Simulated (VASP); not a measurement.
# TaRh3 (Pm-3m) in VASP: single point with r2SCAN

Aim: the single point of TaRh3 with r2SCAN.

All numbers are computed with VASP 6.6.1; they aren't measurements. Logs are shortened: lines on timing, memory, paths and dates and some standing lists are left out, and cuts for length are marked.

## Step 1: The cell of the first run

The structure is cubic, space group Pm-3m (No. 221). Conventional cell: a = 3.864 Å, b = 3.864 Å, c = 3.864 Å, α = 90.00°, β = 90.00°, γ = 90.00°. Ta (site symmetry m-3m) has 12 Rh at 2.73 Å within 3.6 Å. Rh (site symmetry 4/mmm) has 4 Ta at 2.73 Å and 8 Rh at 2.73 Å within 3.6 Å.

## Step 2: Single point, r2SCAN

Contents of POSCAR:

```
TaRh3
1.0
    3.8637906897      0.0000000000      0.0000000000
    0.0000000000      3.8637906897      0.0000000000
    0.0000000000      0.0000000000      3.8637906897
Ta Rh
1 3
Direct
    0.0000000000      0.0000000000      0.0000000000
    0.0000000000      0.5000000000      0.5000000000
    0.5000000000      0.0000000000      0.5000000000
    0.5000000000      0.5000000000      0.0000000000
```

Contents of INCAR.step1:

```
SYSTEM = TaRh3
ALGO     = Normal         ! electronic algorithm
EDIFF    = 1E-5           ! SCF threshold, eV
ENCUT    = 550            ! plane-wave cutoff, eV
GGA      = PE             ! functional
GGA_COMPAT= .False.      
ISMEAR   = 1              ! smearing method
LASPH    = .True.         ! aspherical terms in the spheres
LCHARG   = .False.        ! write CHGCAR
LREAL    = .False.        ! projectors in reciprocal space
LWAVE    = .True.         ! write WAVECAR
NBANDS   = 36             ! bands
NELM     = 120            ! most SCF steps
PREC     = Accurate       ! precision mode
SIGMA    = 0.1            ! smearing width, eV
```

Contents of INCAR.step2:

```
SYSTEM = TaRh3
ALGO     = Normal         ! electronic algorithm
EDIFF    = 1E-6           ! SCF threshold, eV
ENCUT    = 550            ! plane-wave cutoff, eV
GGA_COMPAT= .False.      
ISIF     = 2              ! what is computed and relaxed
ISMEAR   = 1              ! smearing method
ISTART   = 1            
LASPH    = .True.         ! aspherical terms in the spheres
LCHARG   = .False.        ! write CHGCAR
LMIXTAU  = .True.       
LREAL    = .False.        ! projectors in reciprocal space
LWAVE    = .False.        ! write WAVECAR
METAGGA  = R2SCAN         ! meta-GGA
NBANDS   = 36             ! bands
NELM     = 120            ! most SCF steps
PREC     = Accurate       ! precision mode
SIGMA    = 0.1            ! smearing width, eV
```

Contents of KPOINTS:

```
k-points
0
Gamma
  12 12 12
  0 0 0
```

Potentials or basis: VASP PAW PBE potentials, release 64 (Ta_pv, Rh_pv).

Command:

```sh
$ cat potpaw_PBE.64/Ta_pv/POTCAR potpaw_PBE.64/Rh_pv/POTCAR > POTCAR
$ cp INCAR.step1 INCAR
$ mpirun -np 1 vasp_std > vasp.out
$ cp INCAR.step2 INCAR
$ mpirun -np 1 vasp_std > vasp.out
```

OUTCAR:

```text
SYSTEM = TaRh3
   EDIFF = 1E-6
   ENCUT = 550
   ISIF = 2
   ISMEAR = 1
   ISTART = 1
   LASPH = .True.
   LREAL = .False.
   METAGGA = R2SCAN
   NELM = 120
   PREC = Accurate

 ion  position               nearest neighbor table
   1  0.000  0.000  0.000-   2 2.73   3 2.73   4 2.73   2 2.73   3 2.73   2 2.73   4 2.73   2 2.73
                             3 2.73   4 2.73   3 2.73   4 2.73
   2  0.000  0.500  0.500-   1 2.73   3 2.73   4 2.73   1 2.73   4 2.73   1 2.73   3 2.73   1 2.73
                             3 2.73   4 2.73   4 2.73   3 2.73
   3  0.500  0.000  0.500-   1 2.73   2 2.73   4 2.73   1 2.73   4 2.73   2 2.73   4 2.73   4 2.73
                             1 2.73   2 2.73   1 2.73   2 2.73
   4  0.500  0.500  0.000-   1 2.73   2 2.73   3 2.73   2 2.73   3 2.73   1 2.73   3 2.73   3 2.73
                             1 2.73   2 2.73   2 2.73   1 2.73

  LATTYP: Found a simple cubic cell.
 ALAT       =     3.8637906897

  Lattice vectors:

 A1 = (   3.8637906897,   0.0000000000,   0.0000000000)
 A2 = (   0.0000000000,   3.8637906897,   0.0000000000)
 A3 = (   0.0000000000,   0.0000000000,   3.8637906897)

Analysis of symmetry for initial positions (statically):
=====================================================================
 Subroutine PRICEL returns:
 Original cell was already a primitive cell.

 Routine SETGRP: Setting up the symmetry group for a
 simple cubic supercell.

 Subroutine GETGRP returns: Found 48 space group operations
 (whereof 48 operations were pure point group operations)
 out of a pool of 48 trial point group operations.

The static configuration has the point symmetry O_h .

Analysis of symmetry for dynamics (positions and initial velocities):
=====================================================================
 Subroutine PRICEL returns:
 Original cell was already a primitive cell.

 Routine SETGRP: Setting up the symmetry group for a
 simple cubic supercell.

 Subroutine GETGRP returns: Found 48 space group operations
 (whereof 48 operations were pure point group operations)
 out of a pool of 48 trial point group operations.

The dynamic configuration has the point symmetry O_h .

 Subroutine INISYM returns: Found 48 space group operations
 (whereof 48 operations are pure point group operations),
 and found     1 'primitive' translations

----------------------------------------------------------------------------------------

                                     Primitive cell

  volume of cell :      57.6821

  direct lattice vectors                    reciprocal lattice vectors
     3.863790690  0.000000000  0.000000000     0.258813192  0.000000000  0.000000000
     0.000000000  3.863790690  0.000000000     0.000000000  0.258813192  0.000000000
     0.000000000  0.000000000  3.863790690     0.000000000  0.000000000  0.258813192

  length of vectors
     3.863790690  3.863790690  3.863790690     0.258813192  0.258813192  0.258813192

  position of ions in fractional coordinates (direct lattice)
     0.000000000  0.000000000  0.000000000
     0.000000000  0.500000000  0.500000000
     0.500000000  0.000000000  0.500000000
     0.500000000  0.500000000  0.000000000

  ion indices of the primitive-cell ions
   primitive index   ion index
                 1           1
                 2           2
                 3           3
                 4           4

----------------------------------------------------------------------------------------

 KPOINTS: k-points

Automatic generation of k-mesh.
 Grid dimensions read from file:
 generate k-points for:   12   12   12

 Generating k-lattice:

  Cartesian coordinates                     Fractional coordinates (reciprocal lattice)
     0.021567766  0.000000000  0.000000000     0.083333333  0.000000000  0.000000000
     0.000000000  0.021567766  0.000000000     0.000000000  0.083333333  0.000000000
     0.000000000  0.000000000  0.021567766     0.000000000  0.000000000  0.083333333

  Length of vectors
     0.021567766  0.021567766  0.021567766

  Shift w.r.t. Gamma in fractional coordinates (k-lattice)
     0.000000000  0.000000000  0.000000000

 Subroutine IBZKPT returns following result:
 ===========================================

 Found     84 irreducible k-points:

 Following reciprocal coordinates:
            Coordinates               Weight
  0.000000  0.000000  0.000000      1.000000
  0.083333  0.000000  0.000000      6.000000
  0.166667  0.000000  0.000000      6.000000
  0.250000  0.000000  0.000000      6.000000
  0.333333  0.000000  0.000000      6.000000
  0.416667  0.000000  0.000000      6.000000
[... 16 lines left out ...]
  0.333333  0.333333  0.000000     12.000000
  0.416667  0.333333  0.000000     24.000000
 [... further k-points ...]
   k-points           NKPTS =     84   k-points in BZ     NKDIM =     84   number of bands    NBANDS=     36
   number of dos      NEDOS =    301   number of ions     NIONS =      4
   total plane-waves  NPLWV =  27000
   dimension x,y,z NGX =    30 NGY =   30 NGZ =   30
   dimension x,y,z NGXF=    60 NGYF=   60 NGZF=   60
   ions per type =               1   3
   NGX,Y,Z   is equivalent  to a cutoff of  12.91, 12.91, 12.91 a.u.
   NGXF,Y,Z  is equivalent  to a cutoff of  25.82, 25.82, 25.82 a.u.
 SYSTEM =  TaRh3
   PREC   = accura    normal or accurate (medium, high low for compatibility)
   ISTART =      1    job   : 0-new  1-cont  2-samecut
   ICHARG =      0    charge: 1-file 2-atom 10-const
   ISPIN  =      1    spin polarized calculation?
   LNONCOLLINEAR =      F non collinear calculations
   LSORBIT =      F    spin-orbit coupling
   LASPH  =      T    aspherical Exc in radial PAW
   ENCUT  =  550.0 eV  40.42 Ry    6.36 a.u.   7.39  7.39  7.39*2*pi/ulx,y,z
   NELM   =    120;   NELMIN=  2; NELMDL=  0     # of ELM steps
   EDIFF  = 0.1E-05   stopping-criterion for ELM
   LREAL  =      F    real-space projection
   EDIFFG = 0.1E-04   stopping-criterion for IOM
   NSW    =      0    number of steps for IOM
   IBRION =     -1    ionic relax: 0-MD 1-quasi-New 2-CG
   NFREE  =      0    steps in history (QN), initial steepest desc. (CG)
   ISIF   =      2    stress and relaxation
   ISYM   =      2    0-nonsym 1-usesym 2-fastsym
   POTIM  = 0.5000    time-step for ionic-motion
   TEBEG  =    0.0;   TEEND  =   0.0 temperature during run
   PSTRESS=    0.0 pullay stress
   NELECT =      56.0000    total number of electrons
   NUPDOWN=      -1.0000    fix difference up-down
   EMIN   =  10.00;   EMAX   =-10.00  energy-range for DOS
   EFERMI =   0.00;   METHOD = LEGACY
   ISMEAR =     1;   SIGMA  =   0.10  broadening in eV -4-tet -1-fermi 0-gaus
   EFERMI_NEDOS =   21; number of points for ismear=-14 and -15
   IALGO  =     38    algorithm
   IMIX   =      4    mixing-type and parameters
     AMIX     =   0.40;   BMIX     =  1.00
     AMIX_MAG =   1.60;   BMIX_MAG =  1.00
  volume/ion in A,a.u.               =      14.42        97.31
  Fermi-wavevector in a.u.,A,eV,Ry     =   1.621028  3.063299 35.752472  2.627733
  Thomas-Fermi vector in A             =   2.714871
   LORBIT       =      0    0 simple, 1 ext, 2 COOP (PROOUT), +10 PAW based schemes
   METAGGA = R2SCAN    functional components
   LHFCALC =     F    Hartree Fock is set to
   AEXX    =    0.0000 exact exchange contribution
   IVDW    =     0    specifies the selected vdW correction
   LEPSILON=     F    determine dielectric tensor
   LRPA    =     F    only Hartree local field effects (RPA)
 non-spin polarized calculation
 Methfessel and Paxton  Order N= 1 SIGMA  =   0.10
  energy-cutoff  :      550.00
  volume of cell :       57.68
 maximum number of plane-waves:      1743
 NGX is ok and might be reduce to    30
   NGX = 15   NGY = 15   NGZ = 15

 number of electron      56.0000043 magnetization

 Free energy of the ion-electron system (eV)
  ---------------------------------------------------
  ext. energy  EPLUGINS =         0.00000000
  ---------------------------------------------------
  free energy    TOTEN  =      -123.56218027 eV

  energy without entropy =     -123.56080467  energy(sigma->0) =     -123.56172174

 E-fermi :  10.3295     XC(G=0): -14.9945

 val. band max:       10.3107951164   @ k =   0.1667   0.0000   0.0000
 cond. band min:      10.3403869462   @ k =   0.4167   0.2500   0.0833
 fundamental gap:      0.0295918299
 Fermi energy:        10.3294555215

 k-point     1 :       0.0000    0.0000    0.0000
  band No.  band energies     occupation
      1     -37.8492      2.00000
      2     -37.8492      2.00000
      3     -37.8492      2.00000
      4     -37.6016      2.00000
      5     -37.6016      2.00000
      6     -37.6016      2.00000
[... 28 lines left out ...]
     35      14.9426      0.00000
     36      14.9426      0.00000

 k-point     2 :       0.0833    0.0000    0.0000
  band No.  band energies     occupation
      1     -37.8445      2.00000
      2     -37.8445      2.00000
      3     -37.8420      2.00000
      4     -37.6030      2.00000
      5     -37.6030      2.00000
      6     -37.6021      2.00000
[... 28 lines left out ...]
     35      15.4104      0.00000
     36      15.4104      0.00000

 k-point     3 :       0.1667    0.0000    0.0000
  band No.  band energies     occupation
      1     -37.8312      2.00000
      2     -37.8312      2.00000
      3     -37.8210      2.00000
      4     -37.6073      2.00000
      5     -37.6073      2.00000
      6     -37.6035      2.00000
[... 28 lines left out ...]
     35      16.3702      0.00000
     36      16.3702      0.00000

 k-point     4 :       0.2500    0.0000    0.0000
  band No.  band energies     occupation
      1     -37.8109      2.00000
      2     -37.8109      2.00000
      3     -37.7882      2.00000
      4     -37.6152      2.00000
      5     -37.6152      2.00000
      6     -37.6055      2.00000
[... 28 lines left out ...]
     35      17.4910      0.00000
     36      17.4910      0.00000

 k-point     5 :       0.3333    0.0000    0.0000
  band No.  band energies     occupation
      1     -37.7870      2.00000
      2     -37.7870      2.00000
      3     -37.7473      2.00000
      4     -37.6265      2.00000
      5     -37.6265      2.00000
      6     -37.6075      2.00000
[... 655 lines left out ...]
 k-point    22 :       0.5000    0.2500    0.0000
  band No.  band energies     occupation
      1     -37.7897      2.00000
      2     -37.7490      2.00000
      3     -37.7127      2.00000
      4     -37.6514      2.00000
      5     -37.6431      2.00000
      6     -37.5973      2.00000
[... 28 lines left out ...]
     35      17.2977      0.00000
     36      18.1404      0.00000

 k-point    23 :       0.3333    0.3333    0.0000
  band No.  band energies     occupation
      1     -37.8201      2.00000
      2     -37.7226      2.00000
      3     -37.7212      2.00000
      4     -37.6800      2.00000
      5     -37.6314      2.00000
      6     -37.5819      2.00000
[... 28 lines left out ...]
     35      16.0965      0.00000
     36      18.1576      0.00000

 k-point    24 :       0.4167    0.3333    0.0000
  band No.  band energies     occupation
      1     -37.8206      2.00000
      2     -37.7367      2.00000
      3     -37.6963      2.00000
      4     -37.6638      2.00000
      5     -37.6373      2.00000
      6     -37.6090      2.00000
[... 28 lines left out ...]
     35      16.2265      0.00000
     36      17.6256      0.00000

 [... further k-points ...]

------------------------ aborting loop because EDIFF is reached ----------------------------------------

  FORCE on cell =-STRESS in cart. coord.  units (eV):
  Direction    XX          YY          ZZ          XY          YZ          ZX
  --------------------------------------------------------------------------------------
  -------------------------------------------------------------------------------------
  Total        0.4361156      0.4361156      0.4361156     -0.0000000     -0.0000000      0.0000000
  in kB       12.1135502     12.1135502     12.1135502     -0.0000000     -0.0000000      0.0000000
  external PRESSURE =      12.1135502 kB  Pullay stress =       0.0000000 kB

 VOLUME and BASIS-vectors are now :
 -----------------------------------------------------------------------------
  energy-cutoff  :      550.00
  volume of cell :       57.68
      direct lattice vectors                 reciprocal lattice vectors
     3.863790690  0.000000000  0.000000000     0.258813192  0.000000000  0.000000000
     0.000000000  3.863790690  0.000000000     0.000000000  0.258813192  0.000000000
     0.000000000  0.000000000  3.863790690     0.000000000  0.000000000  0.258813192

 POSITION                                       TOTAL-FORCE (eV/Angst)
 -----------------------------------------------------------------------------------
      0.00000      0.00000      0.00000         0.000000      0.000000      0.000000
      0.00000      1.93190      1.93190         0.000000      0.000000      0.000000
      1.93190      0.00000      1.93190         0.000000      0.000000      0.000000
      1.93190      1.93190      0.00000         0.000000      0.000000      0.000000
 -----------------------------------------------------------------------------------
    total drift:                                0.000000      0.000000     -0.000000

  FREE ENERGIE OF THE ION-ELECTRON SYSTEM (eV)
  ---------------------------------------------------
  free  energy   TOTEN  =      -123.5621802710 eV

  energy  without entropy=     -123.5608046697  energy(sigma->0) =     -123.56172174
```

It took 12 min on 1 thread of Oxide Virtual Turin-like, shared host; peak memory 0.25 GiB.

Results:

```
Free energy            : -123.5622 eV
Pressure               : 1.2 GPa
Band gap on the k mesh : zero (bands 28 and 29 overlap by 2.03 eV)
```

Caveat: the PAW data sets were made with another functional, which shifts forces and pressure a little; spin-orbit coupling is left out, which moves the levels of the heavy elements.

The gap in the log of VASP goes by the Fermi energy; the results here count the filled bands.